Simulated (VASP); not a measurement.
# Si (P6_3/mmc) in VASP: settings compared

Si is run at these levels: PBE+D3(BJ), r2SCAN+D4, r2SCAN+rVV10, r2SCAN; tasks: single point.

Everything below comes from runs of VASP 6.6.1. Logs are shortened: lines on timing, memory, paths and dates and some standing lists are left out, and cuts for length are marked.

### 1 The cell of the first run

Symmetry: P6_3/mmc, No. 194, hexagonal system. The conventional cell has a = 2.659 Å, b = 2.659 Å, c = 4.430 Å, α = 90.00°, β = 90.00°, γ = 120.00°. Within 3.5 Å of Si (site symmetry -6m2) lie 12 Si at 2.66 to 2.69 Å.

### 2 Single point, PBE+D3(BJ)

Input file INCAR:

```
  PREC = Accurate
  ENCUT = 520
  EDIFF = 1E-6
  ISMEAR = 1
  SIGMA = 0.1
  LREAL = False
  LASPH = True
  NELM = 80
  ALGO = Normal
  ISIF = 2
  LWAVE = False
  LCHARG = False
  GGA = PE
  IVDW = 12
  NBANDS = 11
```

Input file KPOINTS:

```
Automatic mesh
0
Gamma
  13 13 7
```

Input file POSCAR:

```
Si
1.0
    2.6585847790      0.0000000000      0.0000000000
   -1.3292923895      2.3024019567      0.0000000000
    0.0000000000      0.0000000000      4.4301657962
Si
2
Direct
    0.3333333333      0.6666666667      0.2500000000
    0.6666666667      0.3333333333      0.7500000000
```

Potentials or basis: VASP PAW PBE potentials, release 64 (Si).

Run with:

```bash
$ cat potpaw_PBE.64/Si/POTCAR > POTCAR
$ mpirun -np 1 vasp_std > vasp.out
```

OUTCAR:

```text
PREC = Accurate
   ENCUT = 520
   EDIFF = 1E-6
   ISMEAR = 1
   LREAL = False
   LASPH = True
   NELM = 80
   ISIF = 2
   GGA = PE
   IVDW = 12
 IVDW          = 12

 ion  position               nearest neighbor table
   1  0.333  0.667  0.250-   2 2.69   2 2.69   2 2.69   2 2.69   2 2.69   2 2.69
   2  0.667  0.333  0.750-   1 2.69   1 2.69   1 2.69   1 2.69   1 2.69   1 2.69

  LATTYP: Found a hexagonal cell.
 ALAT       =     2.6585847790
 C/A-ratio  =     1.6663624313

  Lattice vectors:

 A1 = (   2.6585847790,   0.0000000000,   0.0000000000)
 A2 = (  -1.3292923895,   2.3024019567,   0.0000000000)
 A3 = (   0.0000000000,   0.0000000000,   4.4301657962)

Analysis of symmetry for initial positions (statically):
=====================================================================
 Subroutine PRICEL returns:
 Original cell was already a primitive cell.

 Routine SETGRP: Setting up the symmetry group for a
 hexagonal supercell.

 Subroutine GETGRP returns: Found 24 space group operations
 (whereof 12 operations were pure point group operations)
 out of a pool of 24 trial point group operations.

The static configuration has the point symmetry D_3d.
 The point group associated with its full space group is D_6h.

Analysis of symmetry for dynamics (positions and initial velocities):
=====================================================================
 Subroutine PRICEL returns:
 Original cell was already a primitive cell.

 Routine SETGRP: Setting up the symmetry group for a
 hexagonal supercell.

 Subroutine GETGRP returns: Found 24 space group operations
 (whereof 12 operations were pure point group operations)
 out of a pool of 24 trial point group operations.

The dynamic configuration has the point symmetry D_3d.
 The point group associated with its full space group is D_6h.

 Subroutine INISYM returns: Found 24 space group operations
 (whereof 12 operations are pure point group operations),
 and found     1 'primitive' translations

----------------------------------------------------------------------------------------

                                     Primitive cell

  volume of cell :      27.1176

  direct lattice vectors                    reciprocal lattice vectors
     2.658584779  0.000000000  0.000000000     0.376139970  0.217164513  0.000000000
    -1.329292389  2.302401957  0.000000000     0.000000000  0.434329026  0.000000000
     0.000000000  0.000000000  4.430165796     0.000000000  0.000000000  0.225725186

  length of vectors
     2.658584779  2.658584779  4.430165796     0.434329026  0.434329026  0.225725186

  position of ions in fractional coordinates (direct lattice)
     0.333333333  0.666666667  0.250000000
     0.666666667  0.333333333  0.750000000

  ion indices of the primitive-cell ions
   primitive index   ion index
                 1           1
                 2           2

----------------------------------------------------------------------------------------

 KPOINTS: Automatic mesh

Automatic generation of k-mesh.
 Grid dimensions read from file:
 generate k-points for:   13   13    7

 Generating k-lattice:

  Cartesian coordinates                     Fractional coordinates (reciprocal lattice)
     0.028933844  0.016704963  0.000000000     0.076923077  0.000000000  0.000000000
     0.000000000  0.033409925  0.000000000     0.000000000  0.076923077  0.000000000
     0.000000000  0.000000000  0.032246455     0.000000000  0.000000000  0.142857143

  Length of vectors
     0.033409925  0.033409925  0.032246455

  Shift w.r.t. Gamma in fractional coordinates (k-lattice)
     0.000000000  0.000000000  0.000000000

 Subroutine IBZKPT returns following result:
 ===========================================

 Found     84 irreducible k-points:

 Following reciprocal coordinates:
            Coordinates               Weight
  0.000000  0.000000  0.000000      1.000000
  0.076923 -0.000000  0.000000      6.000000
  0.153846 -0.000000  0.000000      6.000000
  0.230769 -0.000000  0.000000      6.000000
  0.307692 -0.000000  0.000000      6.000000
  0.384615  0.000000  0.000000      6.000000
[... 16 lines left out ...]
  0.076923 -0.000000  0.142857     12.000000
  0.153846 -0.000000  0.142857     12.000000
 [... further k-points ...]
   k-points           NKPTS =     84   k-points in BZ     NKDIM =     84   number of bands    NBANDS=     11
   number of dos      NEDOS =    301   number of ions     NIONS =      2
   total plane-waves  NPLWV =  14400
   dimension x,y,z NGX =    20 NGY =   20 NGZ =   36
   dimension x,y,z NGXF=    40 NGYF=   40 NGZF=   72
   ions per type =               2
   NGX,Y,Z   is equivalent  to a cutoff of  12.51, 12.51, 13.51 a.u.
   NGXF,Y,Z  is equivalent  to a cutoff of  25.01, 25.01, 27.02 a.u.
 SYSTEM =  unknown system
   PREC   = accura    normal or accurate (medium, high low for compatibility)
   ISTART =      0    job   : 0-new  1-cont  2-samecut
   ICHARG =      2    charge: 1-file 2-atom 10-const
   ISPIN  =      1    spin polarized calculation?
   LNONCOLLINEAR =      F non collinear calculations
   LSORBIT =      F    spin-orbit coupling
   LASPH  =      T    aspherical Exc in radial PAW
   ENCUT  =  520.0 eV  38.22 Ry    6.18 a.u.   4.94  4.94  8.24*2*pi/ulx,y,z
   NELM   =     80;   NELMIN=  2; NELMDL= -5     # of ELM steps
   EDIFF  = 0.1E-05   stopping-criterion for ELM
   LREAL  =      F    real-space projection
   EDIFFG = 0.1E-04   stopping-criterion for IOM
   NSW    =      0    number of steps for IOM
   IBRION =     -1    ionic relax: 0-MD 1-quasi-New 2-CG
   NFREE  =      0    steps in history (QN), initial steepest desc. (CG)
   ISIF   =      2    stress and relaxation
   ISYM   =      2    0-nonsym 1-usesym 2-fastsym
   POTIM  = 0.5000    time-step for ionic-motion
   TEBEG  =    0.0;   TEEND  =   0.0 temperature during run
   PSTRESS=    0.0 pullay stress
   NELECT =       8.0000    total number of electrons
   NUPDOWN=      -1.0000    fix difference up-down
   EMIN   =  10.00;   EMAX   =-10.00  energy-range for DOS
   EFERMI =   0.00;   METHOD = LEGACY
   ISMEAR =     1;   SIGMA  =   0.10  broadening in eV -4-tet -1-fermi 0-gaus
   EFERMI_NEDOS =   21; number of points for ismear=-14 and -15
   IALGO  =     38    algorithm
   IMIX   =      4    mixing-type and parameters
     AMIX     =   0.40;   BMIX     =  1.00
     AMIX_MAG =   1.60;   BMIX_MAG =  1.00
  volume/ion in A,a.u.               =      13.56        91.50
  Fermi-wavevector in a.u.,A,eV,Ry     =   1.089819  2.059459 16.159707  1.187705
  Thomas-Fermi vector in A             =   2.226030
   LORBIT       =      0    0 simple, 1 ext, 2 COOP (PROOUT), +10 PAW based schemes
   GGA     = PE    functional components
   LHFCALC =     F    Hartree Fock is set to
   AEXX    =    0.0000 exact exchange contribution
   IVDW    =    12    specifies the selected vdW correction
   LEPSILON=     F    determine dielectric tensor
   LRPA    =     F    only Hartree local field effects (RPA)
 non-spin polarized calculation
 Methfessel and Paxton  Order N= 1 SIGMA  =   0.10
  energy-cutoff  :      520.00
  volume of cell :       27.12
 maximum number of plane-waves:       756
 NGX is ok and might be reduce to    20
   NGX =  9   NGY =  9   NGZ = 17

 number of electron       8.0000000 magnetization

 Free energy of the ion-electron system (eV)
  ---------------------------------------------------
  ext. energy  EPLUGINS =         0.00000000
  ---------------------------------------------------
  free energy    TOTEN  =        -9.79860027 eV

  energy without entropy =       -9.79875608  energy(sigma->0) =       -9.79865221

 E-fermi :  11.0663     XC(G=0): -11.4601

 val. band max:       11.0007539419   @ k =   0.0769   0.0769   0.4286
 cond. band min:      11.0703732492   @ k =   0.4615   0.0000   0.1429
 fundamental gap:      0.0696193074
 Fermi energy:        11.0662939008

 k-point     1 :       0.0000    0.0000    0.0000
  band No.  band energies     occupation
      1      -4.0209      2.00000
      2       2.9511      2.00000
      3       3.5807      2.00000
      4      20.0424      0.00000
      5      20.0424      0.00000
      6      21.3151      0.00000
      7      21.3151      0.00000
      8      22.4505      0.00000
      9      22.6240      0.00000
     10      24.5054      0.00000
     11      25.5080      0.00000

 k-point     2 :       0.0769   -0.0000    0.0000
  band No.  band energies     occupation
      1      -3.8586      2.00000
      2       3.1110      2.00000
      3       3.7336      2.00000
      4      17.8443      0.00000
      5      18.8940      0.00000
      6      20.7800      0.00000
      7      22.4778      0.00000
      8      22.5938      0.00000
      9      23.2774      0.00000
     10      23.6153      0.00000
     11      24.4246      0.00000

 k-point     3 :       0.1538   -0.0000    0.0000
  band No.  band energies     occupation
      1      -3.3726      2.00000
      2       3.5890      2.00000
      3       4.1919      2.00000
      4      14.6986      0.00000
      5      17.5365      0.00000
      6      19.6909      0.00000
      7      20.6681      0.00000
      8      21.2359      0.00000
      9      22.6770      0.00000
     10      24.2300      0.00000
     11      24.2418      0.00000

 k-point     4 :       0.2308   -0.0000    0.0000
  band No.  band energies     occupation
      1      -2.5654      2.00000
      2       4.3797      2.00000
      3       4.9539      2.00000
      4      11.6299     -0.00000
      5      16.4230      0.00000
      6      17.8856      0.00000
      7      18.6525      0.00000
      8      18.6729      0.00000
      9      21.7530      0.00000
     10      24.1232      0.00000
     11      24.1351      0.00000

 k-point     5 :       0.3077   -0.0000    0.0000
  band No.  band energies     occupation
      1      -1.4413      2.00000
      2       5.4688      2.00000
      3       6.0150      2.00000
      4       8.7805      2.00000
      5      15.2393      0.00000
      6      15.5824      0.00000
      7      15.9827      0.00000
      8      17.8105      0.00000
      9      21.0085      0.00000
     10      23.2370      0.00000
     11      24.0941      0.00000
[... 211 lines left out ...]
 k-point    21 :       0.3077    0.3077    0.0000
  band No.  band energies     occupation
      1       3.5788      2.00000
      2       5.3899      2.00000
      3       5.9983      2.00000
      4      10.3748      2.00000
      5      10.5917      2.00000
      6      12.1360     -0.00000
      7      12.2039     -0.00000
      8      12.6663     -0.00000
      9      14.5995      0.00000
     10      28.0811      0.00000
     11      28.4420      0.00000

 k-point    22 :       0.0000    0.0000    0.1429
  band No.  band energies     occupation
      1      -3.8698      2.00000
      2       1.3353      2.00000
      3       5.4669      2.00000
      4      19.6405      0.00000
      5      20.1651      0.00000
      6      20.1651      0.00000
      7      21.4381      0.00000
      8      21.4381      0.00000
      9      24.5345      0.00000
     10      24.6102      0.00000
     11      24.6599      0.00000

 k-point    23 :       0.0769   -0.0000    0.1429
  band No.  band energies     occupation
      1      -3.7076      2.00000
      2       1.4938      2.00000
      3       5.6207      2.00000
      4      17.9481      0.00000
      5      19.0213      0.00000
      6      19.6653      0.00000
      7      21.4175      0.00000
      8      22.4679      0.00000
      9      22.5749      0.00000
     10      23.6997      0.00000
     11      24.7543      0.00000

 k-point    24 :       0.1538   -0.0000    0.1429
  band No.  band energies     occupation
      1      -3.2220      2.00000
      2       1.9684      2.00000
      3       6.0806      2.00000
      4      14.8261      0.00000
      5      17.6656      0.00000
      6      19.3764      0.00000
      7      19.4741      0.00000
      8      20.9678      0.00000
      9      21.9144      0.00000
     10      23.2517      0.00000
     11      25.1644      0.00000

 [... further k-points ...]

------------------------ aborting loop because EDIFF is reached ----------------------------------------

 Edisp (eV)   -0.91654

 E8    (eV) :    -0.3748

  FORCE on cell =-STRESS in cart. coord.  units (eV):
  Direction    XX          YY          ZZ          XY          YZ          ZX
  --------------------------------------------------------------------------------------
  -------------------------------------------------------------------------------------
  Total      -0.06679    -0.06679     0.08226     0.00000     0.00000     0.00000
  in kB      -3.94594    -3.94594     4.86026     0.00000     0.00000     0.00000
  external pressure =       -1.01 kB  Pullay stress =        0.00 kB

 VOLUME and BASIS-vectors are now :
 -----------------------------------------------------------------------------
  energy-cutoff  :      520.00
  volume of cell :       27.12
      direct lattice vectors                 reciprocal lattice vectors
     2.658584779  0.000000000  0.000000000     0.376139970  0.217164513  0.000000000
    -1.329292389  2.302401957  0.000000000     0.000000000  0.434329026  0.000000000
     0.000000000  0.000000000  4.430165796     0.000000000  0.000000000  0.225725186

 POSITION                                       TOTAL-FORCE (eV/Angst)
 -----------------------------------------------------------------------------------
     -0.00000      1.53493      1.10754         0.000000     -0.000000      0.000000
      1.32929      0.76747      3.32262        -0.000000      0.000000      0.000000
 -----------------------------------------------------------------------------------
    total drift:                                0.000000     -0.000000      0.000000

  FREE ENERGIE OF THE ION-ELECTRON SYSTEM (eV)
  ---------------------------------------------------
  free  energy   TOTEN  =       -10.7151386259 eV

  energy  without entropy=      -10.7152944308  energy(sigma->0) =      -10.71519056
```

It took 17 s on 1 thread of Intel Xeon 8259CL, shared host; peak memory 0.15 GiB.

What came out:

- Free energy: -10.7151 eV
- Pressure: -0.1 GPa
- Band gap on the k mesh: zero (band 4 reaches 20.04 eV, above the bottom of band 5 at 7.80 eV)
- Dispersion energy per atom: -0.458 eV

Stress tensor (GPa, compression positive):
```
-0.39  0.00  0.00
 0.00 -0.39  0.00
 0.00  0.00  0.49
```

Levels at points of the mesh, in eV from the Fermi level:
```tsv
k point	band 2	band 3	band 4	band 5	band 6	band 7
(0.00, 0.00, 0.00)	-8.12	-7.49	8.98	8.98	10.25	10.25
```

Caveat: pairwise dispersion overbinds metals, which lowers pressure and volume.

(Continued in part 2 of 2.)
